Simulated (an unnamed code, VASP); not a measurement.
One calculation of ZnC3, two programs

```xyz
4
Lattice="3.6074 0.0000 0.0000 0.0000 3.6074 0.0000 0.0000 0.0000 3.6074" Properties=species:S:1:pos:R:3 pbc="T T T"
Zn    0.0000    0.0000    0.0000
C     0.0000    1.8037    1.8037
C     1.8037    0.0000    1.8037
C     1.8037    1.8037    0.0000
```

Alike in both runs: task single point; functional PBE; k mesh 12 × 12 × 12; occupations gaussian, width 0.1 eV; no spin polarisation.

|  | VASP | unnamed code |
| --- | --- | --- |
| version | VASP 6.6.1 | unnamed code |
| potentials or method | VASP PAW PBE potentials, release 64 (Zn, C) | scalar-relativistic, plane waves, PAW |
| plane-wave cutoff (eV) | 520 | 420 |
| valence electrons in the cell | 24 | 24 |

The unnamed code gave:

| Quantity | Value |
| --- | --- |
| gap on the k mesh at the Fermi level (eV) | none |
| pressure (GPa) | -22.4 |

Q: Which values does VASP return?

A: gap on the k mesh at the Fermi level (eV): none; pressure (GPa): -22.2.

A gap of «none» marks a metal or a gap that the smearing closes.

Caveats: so large a pressure means that the cell lies far from this level's equilibrium, or that cutoff or potentials fall short (VASP).

Cost of the runs:

- unnamed code: 7.2 s of wall time on 1 thread (processor not recorded), started by `dft run input.yaml --threads 1 --pin off --max-ram 1331MiB --backend cpu --events-out ev --progress --plain --runs-dir out`.

Each time is that of a single run on a shared host, so it is rough. A time includes anything else that the run computed. The unnamed code was a development build.
